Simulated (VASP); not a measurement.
## Bi2Pd (Urvantsevite): cell size against the level of theory

How close do the usual functionals, with and without dispersion, come to the cell of Bi2Pd (Urvantsevite)? The levels: LDA, PBEsol, r2SCAN, r2SCAN + rVV10, vdW-DF-cx, rev-vdW-DF2 and optB88-vdW. LASPH is on for some levels and off for others; the table marks which. The start is a cell from a database of measured crystal structures.

Method: LDA; plane waves and PAW (Bi_d, Pd), in the first sound run; inputs show where later runs differ, in VASP 6.6.1.

**What experiment says.**

“Low-temperature thermal expansion of the topological material candidates beta-PtBi2 and beta-Bi2Pd” (2022, arxiv:2204.02327) reports for Bi2Pd, tetragonal beta phase, by X-ray diffraction (quenched self-flux single crystals): lattice constant a (tetragonal a) 3.369 ± 0.006 Å; lattice constant c (tetragonal c) 12.98 ± 0.02 Å.

Most raw output is cut from this account.

**1. The structure**

Before any relaxation, the start is as follows. Symmetry: I4/mmm, No. 139, tetragonal system. Conventional cell: a = 3.362 Å, b = 3.362 Å, c = 12.983 Å, α = 90.00°, β = 90.00°, γ = 90.00°. Bi has 4 Pd at 2.97 Å nearest. Nearest to Pd lie 8 Bi at 2.97 Å. Farther neighbours are not listed.

**2. Relaxation with LDA**

The start need not lie at this functional's minimum. ISIF = 3 frees volume, shape and positions, and EDIFFG sets the threshold on forces and stress at which the search stops. LDA, the lowest rung, knows the local density alone.

INCAR

```
SYSTEM = Bi2Pd
PREC = Accurate
ENCUT = 520
EDIFF = 1E-06
NELM = 100
ISMEAR = -1
SIGMA = 0.05
LREAL = .FALSE.
ALGO = Normal
GGA = CA
NBANDS = 26
LORBIT = 11
LWAVE = .FALSE.
LCHARG = .FALSE.
KPAR = 4
IBRION = 2
NSW = 60
ISIF = 3
EDIFFG = -0.01
```

POSCAR

```
Bi2Pd
1.0
   -1.6810000000      1.6810000000      6.4915000000
    1.6810000000     -1.6810000000      6.4915000000
    1.6810000000      1.6810000000     -6.4915000000
Bi Pd
2 1
Direct
    0.3630000000      0.3630000000      0.0000000000
    0.6370000000      0.6370000000      0.0000000000
    0.0000000000      0.0000000000      0.0000000000
```

KPOINTS

```
Automatic mesh
0
Gamma
9 9 9
0 0 0
```

The projector-augmented-wave data sets are Bi_d and Pd (PBE family, release 64).

Command:

```
mpirun -np 4 vasp_std
```

It took 6 min on 4 MPI ranks of AMD EPYC 9R14 (Zen 4), shared host; peak memory 1.5 GiB.

The PAW data sets were made with PBE, though LDA sets exist; this is a small mismatch. The run keeps the 16 symmetry operations of its start, so it cannot find a distortion of lower symmetry.

Relaxation path:

| step | energy less that of the first step (eV) | largest force (eV/Å) | pressure (GPa) | volume (Å³) |
| --- | --- | --- | --- | --- |
| 1 | 0.0000 | 0.2876 | -3.29 | 73.37 |
| 2 | 0.0078 | 0.3058 | 4.40 | 68.17 |
| 3 | -0.0292 | 0.0327 | 0.00 | 70.84 |
| 4 | -0.0292 | 0.0256 | 0.05 | 70.79 |
| 5 | -0.0297 | 0.0149 | 0.08 | 70.82 |
| 6 | -0.0301 | 0.0137 | 0.06 | 70.87 |
| 7 | -0.0301 | 0.0083 | 0.05 | 70.86 |

```csv
"conventional cell, symmetrised",before,after,change
a (Å),3.362,3.336,-0.8 %
b (Å),3.362,3.336,-0.8 %
c (Å),12.983,12.737,-1.9 %
volume (Å³/atom),24.46,23.62,-3.4 %
```

The relaxed structure:

```cif
data_structure
_symmetry_space_group_name_H-M 'P 1'
_symmetry_Int_Tables_number 1
_cell_length_a 6.7914
_cell_length_b 6.7914
_cell_length_c 6.7914
_cell_angle_alpha 151.568
_cell_angle_beta 151.568
_cell_angle_gamma 40.644
_cell_volume 70.86
loop_
_atom_site_label
_atom_site_type_symbol
_atom_site_fract_x
_atom_site_fract_y
_atom_site_fract_z
_atom_site_occupancy
Bi1 Bi 0.36378 0.36378 0.00000 1
Bi2 Bi 0.63622 0.63622 0.00000 1
Pd3 Pd 0.00000 0.00000 0.00000 1
```

Numbers from this step:

- electrons: 40
- bands: 26
- irreducible k points: 75
- symmetry operations: 16
- free energy (TOTEN): -16.37 eV
- energy at zero smearing: -16.37 eV
- Fermi energy: 9.379 eV
- pressure: 0.04515 GPa
- metallic: yes
- SCF cycles over all ionic steps: 54

It ends with a largest force of 0.008 eV/Å and a pressure of 0.05 GPa. The volume lies -3.4 % from that of the database's start, which holds the thermal and zero-point expansion of its experiment. LDA is known to overbind. The conventional cell has a = 3.336 and c = 12.737 Å.

**3. Relaxation with PBEsol**

This step: PBEsol; plane waves and PAW (Bi_d, Pd) (VASP 6.6.1).

PBEsol restores the gradient expansion of exchange and is tuned for the cells of solids.

INCAR, as its differences from that of step 2:

```diff
@@ -9,3 +9,3 @@
 ALGO = Normal
-GGA = CA
+GGA = PS
 NBANDS = 26
```

POSCAR is that of step 2.

KPOINTS is that of step 2.

Command:

```
mpirun -np 4 vasp_std
```

Wall time 4.9 min (4 MPI ranks); peak memory 1.9 GiB; 20 min of CPU time.

The PAW data sets were made with PBE, which is usual practice but a small mismatch for other functionals.

Step by step:

```
step  energy less that of the first step (eV)  largest force (eV/Å)  pressure (GPa)  volume (Å³)
   1                                   0.0000                0.1456           -1.29        73.37
   2                                  -0.0007                0.0798            1.47        71.31
   3                                  -0.0052                0.0325            0.09        72.28
   4                                  -0.0058                0.0186            0.09        72.33
   5                                  -0.0062                0.0075            0.01        72.42
```

```csv
"conventional cell, symmetrised",before,after,change
a (Å),3.362,3.362,-0.0 %
b (Å),3.362,3.362,-0.0 %
c (Å),12.983,12.817,-1.3 %
volume (Å³/atom),24.46,24.14,-1.3 %
```

The relaxed structure:

```
Bi Pd
1.0
    -1.68080    1.68080    6.40830
     1.68080   -1.68080    6.40830
     1.68080    1.68080   -6.40830
Bi Pd
2 1
Direct
  0.36366 0.36366 0.00000
  0.63634 0.63634 0.00000
  0.00000 0.00000 0.00000
```

Numbers from this step:

```
free energy (TOTEN)             : -15.27 eV
energy at zero smearing         : -15.26 eV
Fermi energy                    : 9.198 eV
pressure                        : 0.01378 GPa
SCF cycles over all ionic steps : 42
```

It ends at 24.14 Å³/atom, -1.3 % from the start, with 0.01 GPa left. The conventional cell has a = 3.362 and c = 12.817 Å.

**4. Relaxation with r2SCAN**

This step: r2SCAN; plane waves and PAW (Bi_d, Pd) (VASP 6.6.1).

r2SCAN adds the kinetic-energy density, costs more than a GGA and is run with LASPH.

INCAR, as its differences from that of step 3:

```diff
@@ -9,3 +9,4 @@
 ALGO = Normal
-GGA = PS
+METAGGA = R2SCAN
+LASPH = .TRUE.
 NBANDS = 26
```

POSCAR is that of step 3.

KPOINTS is that of step 3.

Command:

```
mpirun -np 4 vasp_std
```

It took 31 min on 4 MPI ranks; peak memory 2 GiB.

The run was stopped at its time limit, by a STOPCAR file.

By then 6 ionic steps had been finished.

More ranks or a longer limit would be the way on, or going on from the last geometry.

**5. Relaxation with r2SCAN + rVV10**

This step: r2SCAN with rVV10; plane waves and PAW (Bi_d, Pd) (VASP 6.6.1).

LUSE_VDW switches on a nonlocal correlation term for dispersion.

INCAR, as its differences from that of step 4:

```diff
@@ -10,2 +10,6 @@
 METAGGA = R2SCAN
+LUSE_VDW = .TRUE.
+IVDW_NL = 2
+BPARAM = 11.95
+CPARAM = 0.0093
 LASPH = .TRUE.
```

POSCAR is that of step 4.

KPOINTS is that of step 4.

Command:

```
mpirun -np 4 vasp_std
```

The job ended after 31 min (4 MPI ranks).

The run was stopped at its time limit, by a STOPCAR file.

By then 4 ionic steps had been finished.

More ranks or a longer limit would be the way on, or going on from the last geometry.

**6. Relaxation with vdW-DF-cx**

This step: vdW-DF-cx; plane waves and PAW (Bi_d, Pd) (VASP 6.6.1).

vdW-DF-cx takes its exchange from the same plasmon model as its correlation.

INCAR, as its differences from that of step 5:

```diff
@@ -9,7 +9,5 @@
 ALGO = Normal
-METAGGA = R2SCAN
+GGA = CX
+AGGAC = 0
 LUSE_VDW = .TRUE.
-IVDW_NL = 2
-BPARAM = 11.95
-CPARAM = 0.0093
 LASPH = .TRUE.
```

POSCAR is that of step 5.

KPOINTS is that of step 5.

Command:

```
mpirun -np 4 vasp_std
```

The job ended after 26 min (4 MPI ranks; peak memory 4.8 GiB; 1.7 h of CPU time).

It ends at 24.24 Å³/atom, -0.9 % from the start, with -0.05 GPa left. The conventional cell has a = 3.371 and c = 12.796 Å.

**7. Relaxation with rev-vdW-DF2**

This step: rev-vdW-DF2; plane waves and PAW (Bi_d, Pd) (VASP 6.6.1).

rev-vdW-DF2 revises the exchange of vdW-DF2 for solids.

INCAR, as its differences from that of step 6:

```diff
@@ -9,5 +9,8 @@
 ALGO = Normal
-GGA = CX
+GGA = MK
 AGGAC = 0
 LUSE_VDW = .TRUE.
+PARAM1 = 0.1234
+PARAM2 = 0.711357
+ZAB_VDW = -1.8867
 LASPH = .TRUE.
```

POSCAR is that of step 6.

KPOINTS is that of step 6.

Command:

```
mpirun -np 4 vasp_std
```

Wall time 17 min (4 MPI ranks); peak memory 4.8 GiB.

It ends at 24.84 Å³/atom, +1.6 % from the start, with 0.02 GPa left. The conventional cell has a = 3.398 and c = 12.906 Å.

**8. Relaxation with optB88-vdW**

This step: optB88-vdW; plane waves and PAW (Bi_d, Pd) (VASP 6.6.1).

optB88-vdW pairs nonlocal correlation with a B88-type exchange refitted to the binding of molecular dimers.

INCAR, as its differences from that of step 7:

```diff
@@ -9,8 +9,7 @@
 ALGO = Normal
-GGA = MK
+GGA = BO
 AGGAC = 0
 LUSE_VDW = .TRUE.
-PARAM1 = 0.1234
-PARAM2 = 0.711357
-ZAB_VDW = -1.8867
+PARAM1 = 0.1833333333
+PARAM2 = 0.22
 LASPH = .TRUE.
```

POSCAR is that of step 7.

KPOINTS is that of step 7.

Command:

```
mpirun -np 4 vasp_std
```

Elapsed: 19 min, on 4 MPI ranks; peak memory 4.9 GiB; 69 min of CPU time.

It ends at 25.35 Å³/atom, +3.7 % from the start, with 0.02 GPa left. The conventional cell has a = 3.422 and c = 12.990 Å.

**9. The cells as a table**

This step: relaxed cells at several levels; plane waves and PAW (VASP 6.6.1).

No new run; the numbers come from the runs before.

Lengths are those of the conventional cell; cost is the wall time of each run, as given at its step, times its ranks, without the set-up around it; LASPH differs between rows, which moves results and costs too. Results by level, by row:

| level | volume (Å³/atom) | change from the start (%) | a (Å) | c (Å) | cost (core minutes) | LASPH |
| --- | --- | --- | --- | --- | --- | --- |
| LDA | 23.62 | -3.4 | 3.336 | 12.74 | 23.9 | off |
| PBEsol | 24.14 | -1.3 | 3.362 | 12.82 | 19.7 | off |
| vdW-DF-cx | 24.24 | -0.9 | 3.371 | 12.8 | 104 | on |
| rev-vdW-DF2 | 24.84 | 1.6 | 3.398 | 12.91 | 68 | on |
| optB88-vdW | 25.35 | 3.7 | 3.422 | 12.99 | 75.1 | on |

**10. Results**

| Item | Value |
| --- | --- |
| volume, LDA | 23.62 Å³/atom |
| volume, PBEsol | 24.14 Å³/atom |
| volume, vdW-DF-cx | 24.24 Å³/atom |
| volume, rev-vdW-DF2 | 24.84 Å³/atom |
| volume, optB88-vdW | 25.35 Å³/atom |

For Bi2Pd (Urvantsevite) the levels give volumes between 23.62 Å³/atom (LDA) and 25.35 Å³/atom (optB88-vdW), a spread of 7.3 %, while the cost of the finished runs spans a factor of 5.3. Within 1 % of experiment on every length: rev-vdW-DF2. The nearest is rev-vdW-DF2. Thermal and zero-point expansion, often some tenths of a per cent in length, bear on this order: with the measured lengths lowered by an assumed 0.4 % the nearest becomes PBEsol. The costs hold the number of ionic steps as well as the price of the functional. Within 0.02 Å all end in space group I4/mmm; the runs can't lower the symmetry of the start. Spin-orbit coupling is left out. LASPH is on for some levels and off for others, so differences between them are not the functional's alone. Not obtained: r2SCAN, because the run hit its time limit. Not obtained: r2SCAN + rVV10, because the run hit its time limit. Each is a single relaxation on the plane waves of the start cell, so larger changes of volume carry a basis-set error that was not tested here.

Calculation against experiment:

| quantity | measured | LDA | PBEsol | vdW-DF-cx | rev-vdW-DF2 | optB88-vdW |
| --- | --- | --- | --- | --- | --- | --- |
| lattice constant a (Å) | 3.369 | 3.336 (-1.0 %) | 3.362 (-0.2 %) | 3.371 (+0.1 %) | 3.398 (+0.9 %) | 3.422 (+1.6 %) |
| lattice constant c (Å) | 12.98 | 12.737 (-1.9 %) | 12.817 (-1.3 %) | 12.796 (-1.4 %) | 12.906 (-0.6 %) | 12.990 (+0.1 %) |

Measured values from arxiv:2204.02327 (2022).

Verdict: For the lattice constant a, of the levels listed nearest comes vdW-DF-cx (+0.1 %, good agreement) and farthest optB88-vdW (+1.6 %, a clear miss). For the lattice constant c, of the levels listed nearest comes optB88-vdW (+0.1 %, good agreement) and farthest LDA (-1.9 %, fair agreement). The grades are ours: good and fair within 0.7 and 1.5 % for the lattice constant a and 0.8 and 2 % for the lattice constant c. For lattice constants the calculation has a static lattice, without zero-point motion or thermal expansion.

[Lines on the potential files, build, host, timing and source positions are cut from VASP's logs without a mark.]

[Logs are printed without paths, hosts, clocks, repeated set-up lines and the standing remarks that a program may print on its own settings, such as how far it seeks lower states.]

[Hosts, paths, dates, database ids (printed as entryN), source tags and the programs' standing remarks are cut or masked in the printed files.]

[A measured line is paired with the nearest computed mode of its activity, which favours agreement.]

[In band tables of VASP the shares of atoms and orbitals are scaled to a sum of 1 inside the atoms' spheres.]
